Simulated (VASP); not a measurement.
# RbAu (Pm-3m) in VASP: single point with PBE

Aim: the single point of RbAu with PBE.

Program: VASP 6.6.1. These are calculated values, not measurements. Logs are shortened: lines on timing, memory, paths and dates and some standing lists are left out, and cuts for length are marked.

**1. The crystal as given**

It takes space group Pm-3m (No. 221, cubic). The conventional cell has a = 4.098 Å, b = 4.098 Å, c = 4.098 Å, α = 90.00°, β = 90.00°, γ = 90.00°. Rb (site symmetry m-3m) has 8 Au at 3.55 Å as nearest neighbours. Au (site symmetry m-3m) has 8 Rb at 3.55 Å as nearest neighbours.

**2. Single point, PBE**

INCAR reads:

```
  PREC = Accurate
  ENCUT = 520
  EDIFF = 1E-6
  ISMEAR = -1
  SIGMA = 0.05
  LREAL = False
  LASPH = True
  NELM = 100
  ALGO = Normal
  ISIF = 2
  LWAVE = False
  LCHARG = True
  GGA = PE
  LELF = True
  LVHAR = True
  NBANDS = 17
```

KPOINTS reads:

```
regular mesh
0
Gamma
  9 9 9
```

POSCAR reads:

```
RbAu
1.0
    4.0980000000      0.0000000000      0.0000000000
    0.0000000000      4.0980000000      0.0000000000
    0.0000000000      0.0000000000      4.0980000000
Rb Au
1 1
Direct
    0.5000000000      0.5000000000      0.5000000000
    0.0000000000      0.0000000000      0.0000000000
```

Potentials or basis: VASP PAW PBE potentials, release 64 (Rb_sv, Au).

The run is started by

```sh
> cat potpaw_PBE.64/Rb_sv/POTCAR potpaw_PBE.64/Au/POTCAR > POTCAR
> mpirun -np 1 vasp_std > vasp.out
```

OUTCAR:

```text
PREC = Accurate
   ENCUT = 520
   EDIFF = 1E-6
   ISMEAR = -1
   LREAL = False
   LASPH = True
   NELM = 100
   ISIF = 2
   GGA = PE

 ion  position               nearest neighbor table
   1  0.500  0.500  0.500-   2 3.55   2 3.55   2 3.55   2 3.55   2 3.55   2 3.55   2 3.55   2 3.55

   2  0.000  0.000  0.000-   1 3.55   1 3.55   1 3.55   1 3.55   1 3.55   1 3.55   1 3.55   1 3.55

  LATTYP: Found a simple cubic cell.
 ALAT       =     4.0980000000

  Lattice vectors:

 A1 = (   4.0980000000,   0.0000000000,   0.0000000000)
 A2 = (   0.0000000000,   4.0980000000,   0.0000000000)
 A3 = (   0.0000000000,   0.0000000000,   4.0980000000)

Analysis of symmetry for initial positions (statically):
=====================================================================
 Subroutine PRICEL returns:
 Original cell was already a primitive cell.

 Routine SETGRP: Setting up the symmetry group for a
 simple cubic supercell.

 Subroutine GETGRP returns: Found 48 space group operations
 (whereof 48 operations were pure point group operations)
 out of a pool of 48 trial point group operations.

The static configuration has the point symmetry O_h .

Analysis of symmetry for dynamics (positions and initial velocities):
=====================================================================
 Subroutine PRICEL returns:
 Original cell was already a primitive cell.

 Routine SETGRP: Setting up the symmetry group for a
 simple cubic supercell.

 Subroutine GETGRP returns: Found 48 space group operations
 (whereof 48 operations were pure point group operations)
 out of a pool of 48 trial point group operations.

The dynamic configuration has the point symmetry O_h .

 Subroutine INISYM returns: Found 48 space group operations
 (whereof 48 operations are pure point group operations),
 and found     1 'primitive' translations

----------------------------------------------------------------------------------------

                                     Primitive cell

  volume of cell :      68.8202

  direct lattice vectors                    reciprocal lattice vectors
     4.098000000  0.000000000  0.000000000     0.244021474  0.000000000  0.000000000
     0.000000000  4.098000000  0.000000000     0.000000000  0.244021474  0.000000000
     0.000000000  0.000000000  4.098000000     0.000000000  0.000000000  0.244021474

  length of vectors
     4.098000000  4.098000000  4.098000000     0.244021474  0.244021474  0.244021474

  position of ions in fractional coordinates (direct lattice)
     0.500000000  0.500000000  0.500000000
     0.000000000  0.000000000  0.000000000

  ion indices of the primitive-cell ions
   primitive index   ion index
                 1           1
                 2           2

----------------------------------------------------------------------------------------

 KPOINTS: regular mesh

Automatic generation of k-mesh.
 Grid dimensions read from file:
 generate k-points for:    9    9    9

 Generating k-lattice:

  Cartesian coordinates                     Fractional coordinates (reciprocal lattice)
     0.027113497  0.000000000  0.000000000     0.111111111  0.000000000  0.000000000
     0.000000000  0.027113497  0.000000000     0.000000000  0.111111111  0.000000000
     0.000000000  0.000000000  0.027113497     0.000000000  0.000000000  0.111111111

  Length of vectors
     0.027113497  0.027113497  0.027113497

  Shift w.r.t. Gamma in fractional coordinates (k-lattice)
     0.000000000  0.000000000  0.000000000

 Subroutine IBZKPT returns following result:
 ===========================================

 Found     35 irreducible k-points:

 Following reciprocal coordinates:
            Coordinates               Weight
  0.000000  0.000000  0.000000      1.000000
  0.111111  0.000000  0.000000      6.000000
  0.222222  0.000000  0.000000      6.000000
  0.333333  0.000000  0.000000      6.000000
  0.444444  0.000000  0.000000      6.000000
  0.111111  0.111111  0.000000     12.000000
[... 16 lines left out ...]
  0.333333  0.333333  0.111111     24.000000
  0.444444  0.333333  0.111111     48.000000
 [... further k-points ...]
   k-points           NKPTS =     35   k-points in BZ     NKDIM =     35   number of bands    NBANDS=     17
   number of dos      NEDOS =    301   number of ions     NIONS =      2
   total plane-waves  NPLWV =  27000
   dimension x,y,z NGX =    30 NGY =   30 NGZ =   30
   dimension x,y,z NGXF=    60 NGYF=   60 NGZF=   60
   ions per type =               1   1
   NGX,Y,Z   is equivalent  to a cutoff of  12.17, 12.17, 12.17 a.u.
   NGXF,Y,Z  is equivalent  to a cutoff of  24.34, 24.34, 24.34 a.u.
 SYSTEM =  unknown system
   PREC   = accura    normal or accurate (medium, high low for compatibility)
   ISTART =      0    job   : 0-new  1-cont  2-samecut
   ICHARG =      2    charge: 1-file 2-atom 10-const
   ISPIN  =      1    spin polarized calculation?
   LNONCOLLINEAR =      F non collinear calculations
   LSORBIT =      F    spin-orbit coupling
   LASPH  =      T    aspherical Exc in radial PAW
   ENCUT  =  520.0 eV  38.22 Ry    6.18 a.u.   7.62  7.62  7.62*2*pi/ulx,y,z
   NELM   =    100;   NELMIN=  2; NELMDL= -5     # of ELM steps
   EDIFF  = 0.1E-05   stopping-criterion for ELM
   LREAL  =      F    real-space projection
   EDIFFG = 0.1E-04   stopping-criterion for IOM
   NSW    =      0    number of steps for IOM
   IBRION =     -1    ionic relax: 0-MD 1-quasi-New 2-CG
   NFREE  =      0    steps in history (QN), initial steepest desc. (CG)
   ISIF   =      2    stress and relaxation
   ISYM   =      2    0-nonsym 1-usesym 2-fastsym
   POTIM  = 0.5000    time-step for ionic-motion
   TEBEG  =    0.0;   TEEND  =   0.0 temperature during run
   PSTRESS=    0.0 pullay stress
   NELECT =      20.0000    total number of electrons
   NUPDOWN=      -1.0000    fix difference up-down
   EMIN   =  10.00;   EMAX   =-10.00  energy-range for DOS
   EFERMI =   0.00;   METHOD = LEGACY
   ISMEAR =    -1;   SIGMA  =   0.05  broadening in eV -4-tet -1-fermi 0-gaus
   EFERMI_NEDOS =   21; number of points for ismear=-14 and -15
   IALGO  =     38    algorithm
   IMIX   =      4    mixing-type and parameters
     AMIX     =   0.40;   BMIX     =  1.00
     AMIX_MAG =   1.60;   BMIX_MAG =  1.00
  volume/ion in A,a.u.               =      34.41       232.21
  Fermi-wavevector in a.u.,A,eV,Ry     =   1.084375  2.049172 15.998674  1.175869
  Thomas-Fermi vector in A             =   2.220464
   LORBIT       =      0    0 simple, 1 ext, 2 COOP (PROOUT), +10 PAW based schemes
   GGA     = PE    functional components
   LHFCALC =     F    Hartree Fock is set to
   AEXX    =    0.0000 exact exchange contribution
   IVDW    =     0    specifies the selected vdW correction
   LEPSILON=     F    determine dielectric tensor
   LRPA    =     F    only Hartree local field effects (RPA)
 non-spin polarized calculation
  energy-cutoff  :      520.00
  volume of cell :       68.82
 maximum number of plane-waves:      1875
   NGX = 15   NGY = 15   NGZ = 15

 number of electron      19.9999995 magnetization

 Free energy of the ion-electron system (eV)
  ---------------------------------------------------
  ext. energy  EPLUGINS =         0.00000000
  ---------------------------------------------------
  free energy    TOTEN  =        -4.69247243 eV

  energy without entropy =       -4.69246703  energy(sigma->0) =       -4.69246973

 E-fermi :   2.0552     XC(G=0):  -8.4730

 val. band max:        1.6432760109   @ k =   0.4444   0.4444   0.4444
 cond. band min:       2.4571910223   @ k =   0.4444   0.0000   0.0000
 fundamental gap:      0.8139150114
 Fermi energy:         2.0551707583

 k-point     1 :       0.0000    0.0000    0.0000
  band No.  band energies     occupation
      1     -25.0506      2.00000
      2      -9.0303      2.00000
      3      -9.0303      2.00000
      4      -9.0303      2.00000
      5      -1.9275      2.00000
      6      -1.0461      2.00000
[... 9 lines left out ...]
     16      10.8320      0.00000
     17      10.8387      0.00000

 k-point     2 :       0.1111    0.0000    0.0000
  band No.  band energies     occupation
      1     -25.0480      2.00000
      2      -9.0848      2.00000
      3      -9.0272      2.00000
      4      -9.0272      2.00000
      5      -1.7760      2.00000
      6      -1.0344      2.00000
[... 9 lines left out ...]
     16      10.8151      0.00000
     17      11.1317      0.00000

 k-point     3 :       0.2222    0.0000    0.0000
  band No.  band energies     occupation
      1     -25.0414      2.00000
      2      -9.2178      2.00000
      3      -9.0192      2.00000
      4      -9.0192      2.00000
      5      -1.3730      2.00000
      6      -1.0048      2.00000
[... 9 lines left out ...]
     16      10.7555      0.00000
     17      11.8229      0.00000

 k-point     4 :       0.3333    0.0000    0.0000
  band No.  band energies     occupation
      1     -25.0339      2.00000
      2      -9.3612      2.00000
      3      -9.0100      2.00000
      4      -9.0100      2.00000
      5      -0.9895      2.00000
      6      -0.9704      2.00000
[... 9 lines left out ...]
     16      10.6881      0.00000
     17      12.5838      0.00000
[... 343 lines left out ...]
      1     -25.0182      2.00000
      2      -9.3976      2.00000
      3      -9.1488      2.00000
      4      -9.0284      2.00000
      5      -0.9001      2.00000
      6      -0.7993      2.00000
[... 9 lines left out ...]
     16      10.8042      0.00000
     17      11.5627      0.00000

 k-point    23 :       0.3333    0.3333    0.1111
  band No.  band energies     occupation
      1     -25.0159      2.00000
      2      -9.3005      2.00000
      3      -9.2710      2.00000
      4      -9.0226      2.00000
      5      -0.9447      2.00000
      6      -0.8301      2.00000
[... 9 lines left out ...]
     16      10.5341      0.00000
     17      11.2234      0.00000

 k-point    24 :       0.4444    0.3333    0.1111
  band No.  band energies     occupation
      1     -25.0113      2.00000
      2      -9.3637      2.00000
      3      -9.2661      2.00000
      4      -9.0129      2.00000
      5      -0.9488      2.00000
      6      -0.8824      2.00000
[... 9 lines left out ...]
     16      10.1590      0.00000
     17      11.5226      0.00000

 [... further k-points ...]

------------------------ aborting loop because EDIFF is reached ----------------------------------------

  FORCE on cell =-STRESS in cart. coord.  units (eV):
  Direction    XX          YY          ZZ          XY          YZ          ZX
  --------------------------------------------------------------------------------------
  -------------------------------------------------------------------------------------
  Total        0.4331047      0.4331047      0.4331047      0.0000000      0.0000000     -0.0000000
  in kB       10.0829489     10.0829489     10.0829489      0.0000000      0.0000000     -0.0000000
  external PRESSURE =      10.0829489 kB  Pullay stress =       0.0000000 kB

 VOLUME and BASIS-vectors are now :
 -----------------------------------------------------------------------------
  energy-cutoff  :      520.00
  volume of cell :       68.82
      direct lattice vectors                 reciprocal lattice vectors
     4.098000000  0.000000000  0.000000000     0.244021474  0.000000000  0.000000000
     0.000000000  4.098000000  0.000000000     0.000000000  0.244021474  0.000000000
     0.000000000  0.000000000  4.098000000     0.000000000  0.000000000  0.244021474

 POSITION                                       TOTAL-FORCE (eV/Angst)
 -----------------------------------------------------------------------------------
      2.04900      2.04900      2.04900         0.000000      0.000000      0.000000
      0.00000      0.00000      0.00000         0.000000      0.000000      0.000000
 -----------------------------------------------------------------------------------
    total drift:                                0.000000      0.000000     -0.000000

  FREE ENERGIE OF THE ION-ELECTRON SYSTEM (eV)
  ---------------------------------------------------
  free  energy   TOTEN  =        -4.6924724276 eV

  energy  without entropy=       -4.6924670252  energy(sigma->0) =       -4.69246973
```

Wall time 20 s (1 thread of AMD EPYC 9R45 (Zen 5), shared host); peak memory 0.16 GiB.

What came out:

| Item | Value |
| --- | --- |
| Free energy | -4.6925 eV |
| Pressure | 1.0 GPa |
| Band gap on the k mesh | 0.81 eV, indirect (least direct gap 2.11 eV) |

Caveat: spin-orbit coupling is left out, which moves the levels of the heavy elements; an odd mesh through Γ misses points on the zone boundary, where band edges often lie.
